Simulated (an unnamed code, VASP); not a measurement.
## WS2: VASP beside the unnamed code

Wanted: the spread between two codes on one cell, functional and k mesh. The structure shown is the start of the unnamed-code relaxation below; VASP solves that cell, so the two are compared at the walk's first step. Other levels of theory on this material are compared in a session of their own.

Main program and level: unnamed code; plane waves, with VASP 6.6.1 beside it; RPBE and r2SCAN.

## Step 1: The structure

The cell holds 3 atoms: 2 S and 1 W. Its edges and angles: a = 3.153 Å, b = 3.153 Å, c = 19.142 Å, α = 90.0°, β = 90.0°, γ = 120.0°. It derives from WS2. Vacuum lies along c.

## Step 2: unnamed code: relaxation, RPBE

The unnamed code runs on its default PAW (the set named soft_2) files.

The two programs are compared at the cell with which this relaxation starts, whose forces are those of its first step.

input.yaml reads:

```yaml
crystal:
  lattice:
    - [3.153199436, 0.0, 0.0]
    - [-1.576599718, 2.730750814, 0.0]
    - [0.0, 0.0, 19.142365]
  atoms:
    - { symbol: S, position: [0.666666667, 0.333333333, 0.582078808] }
    - { symbol: W, position: [0.333333333, 0.666666667, 0.5] }
    - { symbol: S, position: [0.666666667, 0.333333333, 0.417921192] }
kpoints:
  mp_grid: { grid: [12, 12, 1] }
scf:
  occupations: { method: fermi_dirac, width: 0.02 }
  n_extra_bands: 8
hamiltonian:
  xc: rpbe
  pseudopotentials: { kind: paw }
output:
  forces: true
  write_potential: true
  volumetric_format: []
relax:
  f_tol: 0.01
  max_steps: 40
  cell: { fix: [c, alpha, beta] }
```

Started as:

```sh
> dft run input.yaml --threads 4 --pin off --max-ram 8192MiB --backend cpu --events-out ev --progress --plain --runs-dir out
```

Numbers of over 12 decimals in the logs are rounded to 6 here.

What it wrote:

```text
scf.n_extra_bands = 8 over 13 filled bands (N_el = 26.0): the run solves 21 bands
Engine: dft, x86_64-unknown-linux-gnu
Pseudopotentials: kind: paw
Pseudopotential: S, paw, valence charge 6, recommended cutoff 420 eV (normal), S.paw
Pseudopotential: W, paw, valence charge 14, recommended cutoff 420 eV (normal), W.paw
Functional definition: RPBE
  parameter kappa = 0.804
  parameter beta = 0.066725
  exchange = rpbe_x(kappa = kappa, mu = beta*pi^2/3)
  correlation = pbe_c(beta = beta)
Crystal: 3 atoms, lattice volume = 164.827 Å³
Basis set: ecut = 420 eV, 3195 PW (Γ), exchange–correlation on 48×48×256 points (8 copies of the dense FFT grid, shifted against one another)
Bands: 21, of which v1, the nominal top of the filled ones, is band 13 counted from 1 (12 counted from 0)
Symmetry: 12 space group operations
Space group: P-6m2 (ITA 187), of the structure as read, at distance tolerance 5.5e-5 Å
k-points: 19 of 144 (time reversal used)
Non-local potential: S, projectors of the file, l = 0: 2, l = 1: 2, l = 2: 2
Non-local potential: W, projectors of the file, l = 0: 3, l = 1: 2, l = 2: 2, l = 3: 1
PAW form: soft (Blöchl's): semilocal exchange-correlation on the pseudo side does not see the compensation charge
PAW frozen core: S, regenerated for the run's functional, and the local potential with it (the file was generated under x = pbe(κ = 0.804, μ = 0.219515), c = pbe(β = 0.066725))
PAW frozen core: W, regenerated for the run's functional, and the local potential with it (the file was generated under x = pbe(κ = 0.804, μ = 0.219515), c = pbe(β = 0.066725))
PAW one-centre angular grid: S, 110 points (default); XC on 64 Gauss nodes
PAW one-centre angular grid: W, 590 points (default); XC on 64 Gauss nodes
Initial density: superposition of atomic densities (neutral atoms: chi_scale 0, normalization atom), corrected by the library's trained network
Initial wavefunctions: pseudopotential atomic-orbital guess
Functional: x = rpbe, c = pbe(β = 0.066725)
SCF iter   1: F=—  HF=-12211.024098 eV  |F-HF|=—  |Δ(HF+E_count)|=         —  Δρ=3.52e-3  dr2=2.32e-2  ethr=1.77e-3  ⟨swp⟩=9.5  Hψ=2866  notcnv=0
preconditioner: auto → none  [insulator: Δε(μ)=1.933 eV  Ē_g=10.811 eV  σ=0.020 eV  W_gap=1.00  n_scr=12 (ndim 8)  ℏωp=12.3 eV  f_vac=0.649  D(μ)=0.00/eV (n_scr^D=0)  ε∞_Penn≈2.3]
SCF iter   2: F=—  HF=-12211.037052 eV  |F-HF|=—  |Δ(HF+E_count)|=   1.30e-2  Δρ=3.56e-3  dr2=6.52e-2  ethr=8.91e-5  ⟨swp⟩=4.2  Hψ=1001  notcnv=0  defer=68
SCF iter   3: F=—  HF=-12211.028468 eV  |F-HF|=—  |Δ(HF+E_count)|=   8.58e-3  Δρ=1.32e-3  dr2=2.47e-3  ethr=8.91e-5  ⟨swp⟩=3.0  Hψ=608  notcnv=0  defer=68
SCF iter   4: F=—  HF=-12211.030305 eV  |F-HF|=—  |Δ(HF+E_count)|=   1.84e-3  Δρ=3.12e-4  dr2=8.14e-5  ethr=9.51e-6  ⟨swp⟩=2.1  Hψ=564  notcnv=0  defer=68
SCF iter   5: F=—  HF=-12211.030381 eV  |F-HF|=—  |Δ(HF+E_count)|=   7.62e-5  Δρ=7.50e-5  dr2=2.73e-6  ethr=3.13e-7  ⟨swp⟩=2.9  Hψ=745  notcnv=0  defer=68
SCF iter   6: F=—  HF=-12211.030392 eV  |F-HF|=—  |Δ(HF+E_count)|=   1.07e-5  Δρ=9.09e-6  dr2=1.10e-7  ethr=1.05e-8  ⟨swp⟩=2.4  Hψ=629  notcnv=0  defer=68
SCF iter   7: F=-12211.030392 eV  HF=-12211.030392 eV  |F-HF|=1.98e-8  |Δ(HF+E_count)|=   3.39e-7  Δρ=2.01e-6  dr2=5.50e-9  ethr=3.85e-10  ⟨swp⟩=12.0  Hψ=2706  notcnv=0
SCF 1 converged in 7 iterations: F = -12211.030392 eV  dr2 = 5.50e-9
  greatest PAW one-centre occupation: 0.999 electrons in one spin orbital (limit 2), on the W atom at site 1 (counted from 0), in its partial waves of l = 0
relax step   1: F+E_penalty+E_count = -12211.03039240 eV  Δ(F+E_penalty+E_count) = +0.000e0 eV  max|allowed force component| = 4.296e-1 eV/Å  Δτ_max = 0.0000 Å  P = +1.891 GPa  Ω = 164.827 Å³  fix = [c, alpha, beta]  reactions: c +1.312 GPa  (7 SCF iters, dr2 threshold 1.00e-7 eV, accepted)
[...]
relax step   3: F+E_penalty+E_count = -12211.07029934 eV  Δ(F+E_penalty+E_count) = -9.589e-3 eV  max|allowed force component| = 1.730e-2 eV/Å  Δτ_max = 0.0158 Å  P = -0.056 GPa  Ω = 171.007 Å³  energy of the carried Pulay correction = -4.092e-4 eV  fix = [c, alpha, beta]  reactions: c -0.051 GPa  (6 SCF iters, dr2 threshold 3.00e-7 eV, accepted)
[...]
relax step   4: F+E_penalty+E_count = -12211.07034525 eV  Δ(F+E_penalty+E_count) = -4.592e-5 eV  max|allowed force component| = 8.895e-4 eV/Å  Δτ_max = 0.0004 Å  P = -0.001 GPa  Ω = 170.848 Å³  energy of the carried Pulay correction = -3.989e-4 eV  fix = [c, alpha, beta]  reactions: c -0.002 GPa  (5 SCF iters, dr2 threshold 1.87e-8 eV, accepted)
[...]
relax step   5: F+E_penalty+E_count = -12211.07074270 eV  Δ(F+E_penalty+E_count) = -3.974e-4 eV  max|allowed force component| = 1.077e-3 eV/Å  Δτ_max = 0.0000 Å  P = -0.001 GPa  Ω = 170.848 Å³  fix = [c, alpha, beta]  reactions: c -0.003 GPa  stress off target by 3.72e-4 GPa on what of the cell is left free  SCF on the basis re-selected at this cell (its energy is not comparable with the rows above)  (9 SCF iters)
basis re-selected at this cell: Δ(F+E_penalty+E_count) = -3.974e-4 eV, ΔP = -0.000 GPa vs the last step (what re-selecting the basis moved, of the pressure what is left beyond the Pulay correction that the steps carried, after the strain that the cell walked since its last selection, with what the two solves' SCF thresholds leave and, on support functions, any second-order correction that the steps lacked; it is no m [...]
SCF converged after 9 iterations
an eigenvalue changed by more than its tolerance at an iteration that met the thresholds in force, so the SCF went on 2 times, its first undamped step at iteration 8: the last check found none over its tolerance
Free energy (F): -12211.070743 eV
Harris-Foulkes:  -12211.070743 eV  (|F-HF|=3.64e-12)
Internal energy: -12211.070743 eV  (E = F + TS)
E sigma→0 (E₀):  -12211.070743 eV
Fermi energy:    0.483444 eV
--- Per-component energies (eV) ---
  E_band       = -483.904375
  E_kinetic    = 663.506825
  E_local      = -14560.218281  (includes V_loc(G=0)·N_el)
  E_nonlocal   = 55.485346
  E_hartree    = 6952.088617
  E_xc         = -461.895423
  E_vxc        = -413.409232  (∫ρ·V_xc dr)
  E_paw        = -9781.818622  (= ΣΔE_a)
  E_vpaw       = -133.446180  (= ΣTr[D̂ρ^β])
  E_aug_tail   = -0.000057  (compensation charges beyond the density's cutoff)
  E_ewald      = 4921.871562
  E_core_change = -0.090711  (= ΣΔE_core)
  E_smearing   = -0.000000  (= −TS)
  E_closure    = 0.000000  (closes the sum)
  Σ components = -12211.070743   (vs F -12211.070743, Δ=0.00e0)
--- Forces (eV/Å), atoms counted from 1 ---
  atom   1  S      0.00000000    -0.00000000    -0.00107747
  atom   2  W      0.00000000     0.00000000     0.00000000
  atom   3  S     -0.00000000     0.00000000     0.00107747
  max |Σ_I F_I| component: 1.85e-17 eV/Å
--- Stress (GPa, compression-positive) ---
       -0.000372      -0.000000       0.000000
        0.000000      -0.000372       0.000000
        0.000000       0.000000      -0.003143
  P = ⅓ Tr σ = -0.0013 GPa (-0.013 kbar)
--- Band table (eV; the first three rows and the last of 19) ---
  k-point 0: bands = [... 9 lower, -2.4371, -2.0369, -2.0369, -0.3860, 2.4175, 2.4175, 2.5591, 2.5591, ... 4 higher]
  k-point 1: bands = [... 9 lower, -2.8507, -2.2096, -1.8186, -0.4510, 2.3065, 2.3277, 2.4626, 2.6234, ... 4 higher]
  k-point 2: bands = [... 9 lower, -2.8319, -2.6138, -1.7984, -0.7253, 1.9541, 2.2527, 2.3532, 3.0990, ... 4 higher]
  k-point 18: bands = [... 9 lower, -4.2688, -3.5830, -2.7398, -0.3930, 1.3474, 2.9780, 3.5419, 4.9653, ... 4 higher]
--- Relaxed structure (4 steps of the walk, 4 accepted, 1 SCFs on fresh bases) ---
  F+E_penalty+E_count = -12211.07074270 eV   max|allowed force component| = 1.077e-3 eV/Å   (the final SCF, on the basis selected at the relaxed cell)
  cell:  # Å, volume = 170.8480 Å³
    - [3.210272, 0, 0.0]
    - [-1.605136, 2.780177, 0.0]
    - [0.0, 0.0, 19.142365]
  atoms:
    - { symbol: S, position: [0.666667, 0.333333, 0.582162] }
    - { symbol: W, position: [0.333333, 0.666667, 0.5] }
    - { symbol: S, position: [0.666667, 0.333333, 0.417838] }
```

It took 6.2 s on 4 threads of Intel Xeon at 2.80GHz (Skylake/Cascade Lake), shared host; peak memory 0.54 GiB.

Reading the cycles: dr2 is the Hartree energy of the density residual (eV), the measure of convergence; HF is the Harris–Foulkes estimate of the energy, which meets the free energy F at convergence.

## Step 3: VASP: single point, RPBE, start cell

The same cell, functional, mesh and smearing now go to VASP, with its own data sets.

Lines of VASP's logs that name or quote its potential files are left out.

INCAR reads:

```
SYSTEM = WS2
PREC = Accurate
ENCUT = 520
EDIFF = 1E-06
NELM = 120
ISMEAR = -1
SIGMA = 0.02
LREAL = .FALSE.
ALGO = Normal
GGA = RP
NBANDS = 15
LASPH = .TRUE.
LORBIT = 11
LWAVE = .FALSE.
LCHARG = .FALSE.
ISIF = 2
GGA_COMPAT = .FALSE.
EFERMI = MIDGAP
KPAR = 2
```

POSCAR reads:

```
WS2
1.0
    3.1531990000      0.0000000000      0.0000000000
   -1.5766000000      2.7307510000      0.0000000000
    0.0000000000      0.0000000000     19.1423650000
S W
2 1
Direct
    0.6666668171      0.3333332113      0.5820788079
    0.6666668171      0.3333332113      0.4179211921
    0.3333335001      0.6666667887      0.5000000261
```

KPOINTS reads:

```
Automatic mesh
0
Gamma
12 12 1
0 0 0
```

The projector-augmented-wave data sets are S and W (PBE family, release 64).

Started as:

```sh
> mpirun -np 2 vasp_std
```

What it wrote:

```text
[banner, memory and clock lines left out]
running    2 mpi-ranks, on    1 nodes
 distrk:  each k-point on    1 cores,    2 groups
 distr:  one band on    1 cores,    1 groups

 POSCAR found type information on POSCAR S W
 POSCAR found :  2 types and       3 ions
|                                                                             |
|               ----> ADVICE to this user running VASP <----                  |
|                                                                             |
|     You enforced a specific xc type in the INCAR file but a different       |
|     [... a line on the potential file left out ...]
|     I HOPE YOU KNOW WHAT YOU ARE DOING!                                     |
|                                                                             |

 LDA part: xc-table for (Slater+PW92), standard interpolation
 POSCAR, INCAR and KPOINTS ok, starting setup
 FFT: planning ... GRIDC
 FFT: planning ... GRID_SOFT
 FFT: planning ... GRID
 WAVECAR not read
 entering main loop
       N       E                     dE             d eps       ncg     rms          rms(c)
DAV:   1     0.127131864800E+03    0.12713E+03   -0.63550E+03   570   0.903E+02
DAV:   2    -0.937538690148E+01   -0.13651E+03   -0.12546E+03   894   0.184E+02
DAV:   3    -0.236127193698E+02   -0.14237E+02   -0.14084E+02   809   0.682E+01
DAV:   4    -0.238985348983E+02   -0.28582E+00   -0.28499E+00   704   0.115E+01
DAV:   5    -0.239064039409E+02   -0.78690E-02   -0.78647E-02   812   0.185E+00    0.278E+01
DAV:   6    -0.227126754789E+02    0.11937E+01   -0.33107E+00   855   0.132E+01    0.126E+01
DAV:   7    -0.225819827512E+02    0.13069E+00   -0.10646E+00   738   0.831E+00    0.604E+00
DAV:   8    -0.225146542412E+02    0.67329E-01   -0.16095E-01   787   0.335E+00    0.982E-01
DAV:   9    -0.225120647011E+02    0.25895E-02   -0.25209E-02   815   0.111E+00    0.497E-01
DAV:  10    -0.225090776114E+02    0.29871E-02   -0.80874E-03   766   0.625E-01    0.211E-01
DAV:  11    -0.225086274417E+02    0.45017E-03   -0.65474E-04   759   0.211E-01    0.640E-02
DAV:  12    -0.225080367951E+02    0.59065E-03   -0.31047E-04   766   0.108E-01    0.545E-02
DAV:  13    -0.225079502645E+02    0.86531E-04   -0.10207E-04   766   0.588E-02    0.251E-02
DAV:  14    -0.225081254600E+02   -0.17520E-03   -0.88976E-05   724   0.416E-02    0.367E-02
DAV:  15    -0.225081482095E+02   -0.22750E-04   -0.16356E-05   724   0.167E-02    0.106E-02
DAV:  16    -0.225081923054E+02   -0.44096E-04   -0.76107E-06   688   0.126E-02    0.525E-03
DAV:  17    -0.225082041970E+02   -0.11892E-04   -0.88006E-07   669   0.492E-03    0.435E-03
DAV:  18    -0.225082285349E+02   -0.24338E-04   -0.22269E-06   668   0.498E-03    0.133E-03
DAV:  19    -0.225082331766E+02   -0.46416E-05   -0.10716E-07   649   0.173E-03    0.127E-03
DAV:  20    -0.225082437466E+02   -0.10570E-04   -0.67810E-07   591   0.231E-03    0.662E-04
DAV:  21    -0.225082454345E+02   -0.16879E-05   -0.65976E-08   551   0.921E-04    0.142E-04
DAV:  22    -0.225082462439E+02   -0.80935E-06   -0.41596E-08   530   0.581E-04
   1 F= -.22508246E+02 E0= -.22508246E+02  d E =-.354990E-22
```

Parts of OUTCAR (step 3):

```text
ion  position               nearest neighbor table
   1  0.667  0.333  0.582-   3 2.40   3 2.40   3 2.40
   2  0.667  0.333  0.418-   3 2.40   3 2.40   3 2.40
   3  0.333  0.667  0.500-   1 2.40   1 2.40   2 2.40   2 2.40   1 2.40   2 2.40

  LATTYP: Found a hexagonal cell.
 ALAT       =     3.1531990000
 C/A-ratio  =     6.0707760595

 Subroutine GETGRP returns: Found 12 space group operations
 (whereof 12 operations were pure point group operations)

The static configuration has the point symmetry D_3h.

 Found     19 irreducible k-points:

   k-points           NKPTS =     19   k-points in BZ     NKDIM =     19   number of bands    NBANDS=     15

   dimension x,y,z NGX =    24 NGY =   24 NGZ =  144
   dimension x,y,z NGXF=    48 NGYF=   48 NGZF=  288

   ENCUT  =  520.0 eV  38.22 Ry    6.18 a.u.   5.86  5.86 35.59*2*pi/ulx,y,z

   NELECT =      18.0000    total number of electrons

 k-points in reciprocal lattice and weights: Automatic mesh
   0.00000000  0.00000000  0.00000000       0.007
   0.08333333 -0.00000000  0.00000000       0.042
   0.16666667 -0.00000000  0.00000000       0.042
   0.25000000 -0.00000000  0.00000000       0.042
   0.33333333 -0.00000000  0.00000000       0.042
   0.41666667 -0.00000000  0.00000000       0.042
   0.50000000 -0.00000000  0.00000000       0.021
   0.08333333  0.08333333  0.00000000       0.042
   0.16666667  0.08333333  0.00000000       0.083
[...]
0.33333333  0.25000000  0.00000000       0.083
   0.33333333  0.33333333  0.00000000       0.014

 average (electrostatic) potential at core
       1 -93.4750       2 -93.4750       3 -47.7007

 E-fermi :  -0.9200

 k-point     1 :       0.0000    0.0000    0.0000
  band No.  band energies     occupation
    ...
      5      -4.7246      2.00000
      6      -4.0770      2.00000
      7      -3.4631      2.00000
      8      -3.4631      2.00000
      9      -2.0347      2.00000
     10       1.0697      0.00000
     11       1.0697      0.00000
     12       1.2082      0.00000
     13       1.2082      0.00000
     14       3.0270      0.00000
    ...

 k-point     2 :       0.0833   -0.0000    0.0000
  band No.  band energies     occupation
    ...
      5      -4.6084      2.00000
      6      -4.4512      2.00000
      7      -3.6492      2.00000
      8      -3.3015      2.00000
      9      -2.0852      2.00000
     10       0.9132      0.00000
     11       0.9727      0.00000
     12       1.1026      0.00000
     13       1.2864      0.00000
     14       3.2461      0.00000
    ...

 k-point     3 :       0.1667   -0.0000    0.0000
  band No.  band energies     occupation
    ...
      5      -5.0978      2.00000
      6      -4.2884      2.00000
      7      -4.0820      2.00000
      8      -3.3237      2.00000
      9      -2.3290      2.00000
     10       0.4827      0.00000
     11       0.8753      0.00000
     12       0.9944      0.00000
     13       1.7800      0.00000
     14       3.6946      0.00000
    ...

  Total        1.9481758      1.9481766      1.0935566     -0.0000004     -0.0000000     -0.0000000
  in kB       18.9369334     18.9369412     10.6297428     -0.0000035     -0.0000000     -0.0000000
  external PRESSURE =      16.1678725 kB  Pullay stress =       0.0000000 kB

  energy-cutoff  :      520.00
  volume of cell :      164.83
      direct lattice vectors                 reciprocal lattice vectors
     3.153199000  0.000000000  0.000000000     0.317138246  0.183099872  0.000000000
    -1.576600000  2.730751000  0.000000000     0.000000000  0.366199628  0.000000000
     0.000000000  0.000000000 19.142365000     0.000000000  0.000000000  0.052240149

 POSITION                                       TOTAL-FORCE (eV/Angst)
 -----------------------------------------------------------------------------------
      1.57660      0.91025     11.14236        -0.000000      0.000000      0.356711
      1.57660      0.91025      8.00000         0.000000     -0.000000     -0.356711
      0.00000      1.82050      9.57118        -0.000000     -0.000000      0.000000
 -----------------------------------------------------------------------------------
    total drift:                               -0.000705      0.000351     -0.000140

  FREE ENERGIE OF THE ION-ELECTRON SYSTEM (eV)
  ---------------------------------------------------
  free  energy   TOTEN  =       -22.5082462439 eV

  energy  without entropy=      -22.5082462439  energy(sigma->0) =      -22.50824624

 total charge
# of ion       s       p       d       tot
------------------------------------------
    1        1.362   2.375   0.000   3.738
    2        1.362   2.375   0.000   3.738
    3        0.573   0.728   4.237   5.538
--------------------------------------------------
tot          3.298   5.479   4.237  13.014

[... 3 further parts left out ...]
```

## Step 4: Comparison

Known differences besides the potentials themselves: the data sets hold 26 valence electrons in the unnamed code (on its default PAW (the set named soft_2) files) and 18 in VASP; the cutoff is 420 eV in the unnamed code and 520 eV in VASP; the unnamed code makes its cores anew for this functional, VASP keeps those of its PBE data sets. Total energies have different zeros and are not compared.

Forces (eV/Å; atoms numbered as in POSCAR):

```csv
atom,"unnamed code x, y, z","VASP x, y, z"
S1,"0.000, 0.000, 0.430","0.000, 0.000, 0.357"
S2,"0.000, 0.000, -0.430","0.000, 0.000, -0.357"
W3,"0.000, 0.000, 0.000","0.000, 0.000, 0.000"
```

The forces differ by 34 meV/Å r.m.s., which is 20.4 % of the r.m.s. force of 0.168 eV/Å (both taken over all components). Where the cell holds vacuum, a pressure given here is an average over it and none of the material.

[end of part 1 of 2]

[Lines on the potential files, build, host, timing and source positions are cut from VASP's logs without a mark.]

[Logs are printed without paths, hosts, clocks, repeated set-up lines and the standing remarks that a program may print on its own settings, such as how far it seeks lower states.]

[Hosts, paths, dates, database ids (printed as entryN), source tags and the programs' standing remarks are cut or masked in the printed files.]

[VASP runs that did not converge can be left out without a line of their own.]
